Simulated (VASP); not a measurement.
# SO2 (Aea2) in VASP: a series of runs, part 2 of 2

VASP 6.6.1. Earlier steps stand in the parts before.

**3. G0W0 quasiparticle levels, PBE**

The input, POSCAR:

```
SO2
1.0
    6.0700000000      0.0000000000      0.0000000000
    0.0000000000      2.9700000000      3.0700000000
    0.0000000000     -2.9700000000      3.0700000000
S O
2 4
Direct
    0.5000000000      0.5000000000      0.5000000000
    0.0000000000      0.0000000000      0.0000000000
    0.6400000000      0.4680000000      0.7680000000
    0.3600000000      0.7680000000      0.4680000000
    0.8600000000      0.9680000000      0.2680000000
    0.1400000000      0.2680000000      0.9680000000
```

The input, INCAR.step1:

```
PREC = Accurate ; ENCUT = 450
EDIFF = 1E-8 ; ISMEAR = 0
SIGMA = 0.01 ; LREAL = F
LASPH = T ; NELM = 60
ALGO = Fast ; LWAVE = T
LCHARG = F ; GGA = PE
```

The input, INCAR.step2:

```
PREC = Accurate ; ENCUT = 450
EDIFF = 1E-8 ; ISMEAR = 0
SIGMA = 0.01 ; LREAL = F
LASPH = T ; NELM = 1
ALGO = Exact ; LWAVE = T
LCHARG = F ; GGA = PE
NBANDS = 165 ; LOPTICS = T
ISTART = 1
```

The input, INCAR.step3:

```
PREC = Accurate ; ENCUT = 450
EDIFF = 1E-8 ; ISMEAR = 0
SIGMA = 0.01 ; LREAL = F
LASPH = T ; ALGO = EVGW0
LWAVE = F ; LCHARG = F
GGA = PE ; NELMGW = 1
NBANDS = 165 ; ENCUTGW = 70
NOMEGA = 50 ; PRECFOCK = Fast
ISTART = 1 ; NBANDSGW = 26
```

The input, KPOINTS:

```
regular mesh
0
Gamma
  2 4 4
```

Potentials or basis: VASP PAW PBE potentials, release 64 (S_GW, O_GW).

Run with:

```console
> cat potpaw_PBE.64/S_GW/POTCAR potpaw_PBE.64/O_GW/POTCAR > POTCAR
> cp INCAR.step1 INCAR
> mpirun -np 1 vasp_std > vasp.out
> cp INCAR.step2 INCAR
> mpirun -np 1 vasp_std > vasp.out
> cp INCAR.step3 INCAR
> mpirun -np 1 vasp_std > vasp.out
```

OUTCAR:

```text
PREC = Accurate
   ENCUT = 450
   EDIFF = 1E-8
   ISMEAR = 0
   LREAL = F
   LASPH = T
   GGA = PE
   NELMGW = 1
   ENCUTGW = 70
   PRECFOCK = Fast
   ISTART = 1

 ion  position               nearest neighbor table
   1  0.500  0.500  0.500-   3 1.43   4 1.43
   2  0.000  0.000  0.000-   5 1.43   6 1.43
   3  0.640  0.468  0.768-   1 1.43
   4  0.360  0.768  0.468-   1 1.43
   5  0.860  0.968  0.268-   2 1.43
   6  0.140  0.268  0.968-   2 1.43

  LATTYP: Found a base centered orthorhombic cell.
 ALAT       =     5.9400000000
 B/A-ratio  =     1.0336700337
 C/A-ratio  =     1.0218855219

  Lattice vectors:

 A1 = (   0.0000000000,   2.9700000000,  -3.0700000000)
 A2 = (   0.0000000000,   2.9700000000,   3.0700000000)
 A3 = (   6.0700000000,   0.0000000000,   0.0000000000)

Analysis of symmetry for initial positions (statically):
=====================================================================
 Subroutine PRICEL returns:
 Original cell was already a primitive cell.

 Routine SETGRP: Setting up the symmetry group for a
 base centered orthorhombic supercell.

 Subroutine GETGRP returns: Found  4 space group operations
 (whereof  2 operations were pure point group operations)
 out of a pool of  8 trial point group operations.

The static configuration has the point symmetry C_2 .
 The point group associated with its full space group is C_2v.

Analysis of symmetry for dynamics (positions and initial velocities):
=====================================================================
 Subroutine PRICEL returns:
 Original cell was already a primitive cell.

 Routine SETGRP: Setting up the symmetry group for a
 base centered orthorhombic supercell.

 Subroutine GETGRP returns: Found  4 space group operations
 (whereof  2 operations were pure point group operations)
 out of a pool of  8 trial point group operations.

The dynamic configuration has the point symmetry C_2 .
 The point group associated with its full space group is C_2v.

 Subroutine INISYM returns: Found  4 space group operations
 (whereof  2 operations are pure point group operations),
 and found     1 'primitive' translations

----------------------------------------------------------------------------------------

                                     Primitive cell

  volume of cell :     110.6913

  direct lattice vectors                    reciprocal lattice vectors
     6.070000000  0.000000000  0.000000000     0.164744646  0.000000000  0.000000000
     0.000000000  2.970000000  3.070000000     0.000000000  0.168350168  0.162866450
     0.000000000 -2.970000000  3.070000000     0.000000000 -0.168350168  0.162866450

  length of vectors
     6.070000000  4.271510272  4.271510272     0.164744646  0.234237613  0.234237613

  position of ions in fractional coordinates (direct lattice)
     0.500000000  0.500000000  0.500000000
     0.000000000  0.000000000  0.000000000
     0.640000000  0.468000000  0.768000000
     0.360000000  0.768000000  0.468000000
     0.860000000  0.968000000  0.268000000
     0.140000000  0.268000000  0.968000000

  ion indices of the primitive-cell ions
   primitive index   ion index
                 1           1
                 2           2
                 3           3
                 4           4
                 5           5
                 6           6

----------------------------------------------------------------------------------------

 KPOINTS: regular mesh

Automatic generation of k-mesh.
 Grid dimensions read from file:
 generate k-points for:    2    4    4

 Generating k-lattice:

  Cartesian coordinates                     Fractional coordinates (reciprocal lattice)
     0.082372323  0.000000000  0.000000000     0.500000000  0.000000000  0.000000000
     0.000000000  0.042087542  0.040716612     0.000000000  0.250000000  0.000000000
     0.000000000 -0.042087542  0.040716612     0.000000000  0.000000000  0.250000000

  Length of vectors
     0.082372323  0.058559403  0.058559403

  Shift w.r.t. Gamma in fractional coordinates (k-lattice)
     0.000000000  0.000000000  0.000000000

 Subroutine IBZKPT returns following result:
 ===========================================

 Found     14 irreducible k-points:

 Following reciprocal coordinates:
            Coordinates               Weight
  0.000000  0.000000  0.000000      1.000000
  0.500000  0.000000  0.000000      1.000000
  0.000000  0.250000 -0.000000      4.000000
  0.500000  0.250000 -0.000000      4.000000
  0.000000  0.500000 -0.000000      2.000000
  0.500000  0.500000 -0.000000      2.000000
  0.000000  0.250000  0.250000      2.000000
  0.500000  0.250000  0.250000      2.000000
  0.000000  0.500000  0.250000      4.000000
  0.500000  0.500000  0.250000      4.000000
  0.000000 -0.250000  0.250000      2.000000
  0.500000 -0.250000  0.250000      2.000000
  0.000000  0.500000  0.500000      1.000000
  0.500000  0.500000  0.500000      1.000000
   k-points           NKPTS =     14   k-points in BZ     NKDIM =     32   number of bands    NBANDS=    165
   number of dos      NEDOS =    301   number of ions     NIONS =      6
   total plane-waves  NPLWV =  37800
   dimension x,y,z NGX =    42 NGY =   30 NGZ =   30
   dimension x,y,z NGXF=    84 NGYF=   60 NGZF=   60
   ions per type =               2   4
   NGX,Y,Z   is equivalent  to a cutoff of  11.50, 11.68, 11.68 a.u.
   NGXF,Y,Z  is equivalent  to a cutoff of  23.01, 23.35, 23.35 a.u.
 SYSTEM =  unknown system
   PREC   = accura    normal or accurate (medium, high low for compatibility)
   ISTART =      1    job   : 0-new  1-cont  2-samecut
   ICHARG =      0    charge: 1-file 2-atom 10-const
   ISPIN  =      1    spin polarized calculation?
   LNONCOLLINEAR =      F non collinear calculations
   LSORBIT =      F    spin-orbit coupling
   LASPH  =      T    aspherical Exc in radial PAW
   ENCUT  =  450.0 eV  33.07 Ry    5.75 a.u.  10.50  7.39  7.39*2*pi/ulx,y,z
   NELM   =     60;   NELMIN=  2; NELMDL=  0     # of ELM steps
   EDIFF  = 0.1E-07   stopping-criterion for ELM
   LREAL  =      F    real-space projection
   EDIFFG = 0.1E-06   stopping-criterion for IOM
   NSW    =      0    number of steps for IOM
   IBRION =     -1    ionic relax: 0-MD 1-quasi-New 2-CG
   NFREE  =      0    steps in history (QN), initial steepest desc. (CG)
   ISIF   =      0    stress and relaxation
   ISYM   =      3    0-nonsym 1-usesym 2-fastsym
   POTIM  = 0.5000    time-step for ionic-motion
   TEBEG  =    0.0;   TEEND  =   0.0 temperature during run
   PSTRESS=    0.0 pullay stress
   NELECT =      36.0000    total number of electrons
   NUPDOWN=      -1.0000    fix difference up-down
   EMIN   =  10.00;   EMAX   =-10.00  energy-range for DOS
   EFERMI =   0.00;   METHOD = LEGACY
   ISMEAR =     0;   SIGMA  =   0.01  broadening in eV -4-tet -1-fermi 0-gaus
   EFERMI_NEDOS =   21; number of points for ismear=-14 and -15
   IALGO  =     38    algorithm
   IMIX   =      4    mixing-type and parameters
     AMIX     =   0.40;   BMIX     =  1.00
     AMIX_MAG =   1.60;   BMIX_MAG =  1.00
  volume/ion in A,a.u.               =      18.45       124.50
  Fermi-wavevector in a.u.,A,eV,Ry     =   1.125826  2.127502 17.245160  1.267484
  Thomas-Fermi vector in A             =   2.262505
   LORBIT       =      0    0 simple, 1 ext, 2 COOP (PROOUT), +10 PAW based schemes
   GGA     = PE    functional components
   LHFCALC =     T    Hartree Fock is set to
   PRECFOCK=fast      Normal, Fast or Accurate (Low or Medium for compatibility)
   ENCUT4O =  -1.0   cutoff for four orbital integrals eV
   NKREDX  =     1    reduce k-point grid by
   NKREDY  =     1    reduce k-point grid by
   NKREDZ  =     1    reduce k-point grid by
   AEXX    =    1.0000 exact exchange contribution
   HFSCREEN=    0.0000 screening length (either q_TF or 0.3 A-1)
   HFSCREENC=   0.0000 screening length for correlation (either q_TF or 0.3 A-1)
   ENCUTFOCK=  -1.0 apply spherical cutoff to Coloumb kernel
   IVDW    =     0    specifies the selected vdW correction
   LEPSILON=     F    determine dielectric tensor
   LRPA    =     F    only Hartree local field effects (RPA)
   LRPAFORCE           =     F    calculate RPA forces
   ENCUTGW             =  70.0    cutoff for response function in eV
   ENCUTGWSOFT         =  56.0    soft cutoff for Coulomb kernel in GW response function in eV
   ENCUTLF             =  -1.0    cutoff for local field effects
   NELMGW              =     1    number of iterations in solving QP/BSE equation
   NELMHF              =     1    number of iterations in the inner HF iteration
   NKREDLFX            =     1    NKREDLFY  =   1   NKREDLFZ  =   1
 non-spin polarized calculation
 Gauss-broadening in eV      SIGMA  =   0.01
  energy-cutoff  :      450.00
  volume of cell :      110.69
 maximum number of plane-waves:      2425
 NGX is ok and might be reduce to    42
  NGX = 24; NGY = 16; NGZ = 16
   NGX = 21   NGY = 15   NGZ = 15
 maximum number of plane-waves:       154
 NGX is ok and might be reduce to    18

 QP shifts <psi_nk| G(iteration)W_0 |psi_nk>: iteration 1
 for sc-GW calculations column KS-energies equals QP-energies in previous step
 and V_xc(KS)=  KS-energies - (<T + V_ion + V_H > + <T+V_H+V_ion>^1  + <V_x>^1)

 k-point   1 :       0.0000    0.0000    0.0000
  band No.  KS-energies  QP-energies   sigma(KS)   V_xc(KS)     V^pw_x(r,r')   Z            occupation Imag(sigma)

      1     -23.0172     -25.1889     -22.1304     -18.8567     -30.6544       0.6634       2.0000       1.6908
      2     -22.8394     -25.0282     -22.3451     -19.0662     -30.7845       0.6676       2.0000       1.6316
      3     -20.4504     -23.1284     -23.7791     -20.2288     -31.7889       0.7543       2.0000       1.4634
      4     -20.3881     -23.0789     -23.8620     -20.3225     -31.8594       0.7602       2.0000       1.4463
      5      -9.6075     -11.1320     -19.3643     -17.1899     -24.9506       0.7011       2.0000       0.5424
      6      -9.1035     -10.5628     -19.8346     -17.7284     -25.3353       0.6929       2.0000       0.4507
[... 18 lines left out ...]
     25       8.9316      11.4852     -11.6747     -14.9264      -8.2587       0.7853       0.0000      -0.1464
     26       9.1860      10.3019      -6.9242      -8.2431      -3.8226       0.8461       0.0000      -0.1543
[... 364 lines left out ...]
      1     -22.8760     -25.0730     -22.3153     -19.0392     -30.7788       0.6706       2.0000       1.6415
      2     -22.8760     -25.0730     -22.3153     -19.0392     -30.7788       0.6706       2.0000       1.6415
      3     -20.4439     -23.1239     -23.7885     -20.2390     -31.7935       0.7550       2.0000       1.4601
      4     -20.4439     -23.1239     -23.7885     -20.2390     -31.7935       0.7550       2.0000       1.4601
      5      -9.8376     -11.3604     -18.8669     -16.6848     -24.4844       0.6978       2.0000       0.6049
      6      -9.8376     -11.3604     -18.8669     -16.6848     -24.4844       0.6978       2.0000       0.6049
[... 18 lines left out ...]
     25       9.6424      10.8518      -7.0210      -8.4684      -3.8162       0.8356       0.0000      -0.1310
     26       9.6424      10.8518      -7.0210      -8.4684      -3.8162       0.8356       0.0000      -0.1310
```

Run time: 6.3 min. Hardware: 1 thread of Intel Xeon 6975P-C (Granite Rapids), shared host; peak memory 1.9 GiB.

What came out:

- Band gap on the k mesh, mean-field level: 2.79 eV, indirect (least direct gap 3.42 eV)
- Quasiparticle gap: 6.44 eV
- Least direct quasiparticle gap: 7.17 eV

Caveat: the k mesh is coarse (spacing up to 0.52 Å⁻¹), so the values aren't converged; bands, screening cutoff and mesh are small and nothing is extrapolated, so the quasiparticle values aren't converged. A k mesh can miss the band edges.

**4. G0W0 quasiparticle levels, PBE**

POSCAR is that of step 3.

INCAR.step1 is that of step 3.

INCAR.step2: that of step 3 with these lines changed.

```diff
@@ -6,3 +6,3 @@
 LCHARG = F ; GGA = PE
-NBANDS = 165 ; LOPTICS = T
+NBANDS = 55 ; LOPTICS = T
 ISTART = 1
```

INCAR.step3: that of step 3 with these lines changed.

```diff
@@ -6,3 +6,3 @@
 GGA = PE ; NELMGW = 1
-NBANDS = 165 ; ENCUTGW = 70
+NBANDS = 55 ; ENCUTGW = 100
 NOMEGA = 50 ; PRECFOCK = Fast
```

KPOINTS is that of step 3.

Potentials or basis: VASP PAW PBE potentials, release 64 (S_GW, O_GW).

Run with:

```console
> cat potpaw_PBE.64/S_GW/POTCAR potpaw_PBE.64/O_GW/POTCAR > POTCAR
> cp INCAR.step1 INCAR
> mpirun -np 1 vasp_std > vasp.out
> cp INCAR.step2 INCAR
> mpirun -np 1 vasp_std > vasp.out
> cp INCAR.step3 INCAR
> mpirun -np 1 vasp_std > vasp.out
```

OUTCAR:

```text
PREC = Accurate
   ENCUT = 450
   EDIFF = 1E-8
   ISMEAR = 0
   LREAL = F
   LASPH = T
   GGA = PE
   NELMGW = 1
   ENCUTGW = 100
   PRECFOCK = Fast
   ISTART = 1

 ion  position               nearest neighbor table
   1  0.500  0.500  0.500-   3 1.43   4 1.43
   2  0.000  0.000  0.000-   5 1.43   6 1.43
   3  0.640  0.468  0.768-   1 1.43
   4  0.360  0.768  0.468-   1 1.43
   5  0.860  0.968  0.268-   2 1.43
   6  0.140  0.268  0.968-   2 1.43
[... 170 lines left out ...]
   HFSCREEN=    0.0000 screening length (either q_TF or 0.3 A-1)
   HFSCREENC=   0.0000 screening length for correlation (either q_TF or 0.3 A-1)
   ENCUTFOCK=  -1.0 apply spherical cutoff to Coloumb kernel
   IVDW    =     0    specifies the selected vdW correction
   LEPSILON=     F    determine dielectric tensor
   LRPA    =     F    only Hartree local field effects (RPA)
   LRPAFORCE           =     F    calculate RPA forces
   ENCUTGW             = 100.0    cutoff for response function in eV
   ENCUTGWSOFT         =  80.0    soft cutoff for Coulomb kernel in GW response function in eV
   ENCUTLF             =  -1.0    cutoff for local field effects
   NELMGW              =     1    number of iterations in solving QP/BSE equation
   NELMHF              =     1    number of iterations in the inner HF iteration
   NKREDLFX            =     1    NKREDLFY  =   1   NKREDLFZ  =   1
 non-spin polarized calculation
 Gauss-broadening in eV      SIGMA  =   0.01
  energy-cutoff  :      450.00
  volume of cell :      110.69
 maximum number of plane-waves:      2425
 NGX is ok and might be reduce to    42
  NGX = 24; NGY = 16; NGZ = 16
   NGX = 21   NGY = 15   NGZ = 15
 maximum number of plane-waves:       266
 NGX is ok and might be reduce to    24

 QP shifts <psi_nk| G(iteration)W_0 |psi_nk>: iteration 1
 for sc-GW calculations column KS-energies equals QP-energies in previous step
 and V_xc(KS)=  KS-energies - (<T + V_ion + V_H > + <T+V_H+V_ion>^1  + <V_x>^1)

 k-point   1 :       0.0000    0.0000    0.0000
  band No.  KS-energies  QP-energies   sigma(KS)   V_xc(KS)     V^pw_x(r,r')   Z            occupation Imag(sigma)

      1     -23.0172     -25.0764     -22.0782     -18.8567     -30.6544       0.6392       2.0000       2.1090
      2     -22.8394     -24.9234     -22.3024     -19.0662     -30.7845       0.6440       2.0000       2.0313
      3     -20.4504     -22.8461     -23.5661     -20.2288     -31.7889       0.7179       2.0000       1.7759
      4     -20.3881     -22.7894     -23.6514     -20.3225     -31.8594       0.7213       2.0000       1.7536
      5      -9.6075     -10.8781     -19.0381     -17.1899     -24.9506       0.6875       2.0000       0.5558
      6      -9.1035     -10.3229     -19.5223     -17.7284     -25.3353       0.6798       2.0000       0.4622
[... 408 lines left out ...]
     25       9.6424      11.3191      -6.4651      -8.4684      -3.8162       0.8370       0.0000      -0.1307
     26       9.6424      11.3191      -6.4651      -8.4684      -3.8162       0.8370       0.0000      -0.1307
```

OUTCAR.step1:

```text
PREC = Accurate
   ENCUT = 450
   EDIFF = 1E-8
   ISMEAR = 0
   LREAL = F
[... 579 lines left out ...]
      3.88480     -0.89100      3.79452         1.089943     -1.150431      1.150657
      2.18520      0.89100      3.79452        -1.089943      1.150431      1.150657
      5.22020      2.07900      3.79452        -1.089943     -1.150431      1.150657
      0.84980     -2.07900      3.79452         1.089943      1.150431      1.150657
 -----------------------------------------------------------------------------------
    total drift:                                0.000000      0.000002     -0.001945

  FREE ENERGIE OF THE ION-ELECTRON SYSTEM (eV)
  ---------------------------------------------------
  free  energy   TOTEN  =       -33.9957868200 eV

  energy  without entropy=      -33.9957868200  energy(sigma->0) =      -33.99578682
```

OUTCAR.step2:

```text
PREC = Accurate
   ENCUT = 450
   EDIFF = 1E-8
   ISMEAR = 0
   LREAL = F
[... 1026 lines left out ...]
     0.00000     2.99487     3.13108     2.42617     0.00000     0.00000     0.00000
     0.59196     3.01004     3.14882     2.43437     0.00000     0.00000     0.00000
     1.18393     3.05873     3.20602     2.46084     0.00000     0.00000     0.00000
     1.77589     3.15065     3.31532     2.51183     0.00000     0.00000     0.00000
     2.36785     3.31114     3.51104     2.60571     0.00000     0.00000     0.00000
     2.95982     3.61998     3.91212     2.81616     0.00000     0.00000     0.00000
[... 92 lines left out ...]
    58.01238     0.91471     0.91386     0.91590     0.00000     0.00000     0.00000
    58.60435     0.91666     0.91584     0.91786     0.00000     0.00000     0.00000
```

It took 4.6 min on 1 thread of Intel Xeon 6975P-C (Granite Rapids), shared host; peak memory 1.8 GiB.

Results:

```yaml
Band_gap_on_the_k_mesh_mean-field_level: 2.79 eV, indirect (least direct gap 3.42 eV)
Quasiparticle_gap: 6.53 eV
Least_direct_quasiparticle_gap: 7.26 eV
```

Caveat: the k mesh is coarse (spacing up to 0.52 Å⁻¹), so the values aren't converged; bands, screening cutoff and mesh are small and nothing is extrapolated, so the quasiparticle values aren't converged.
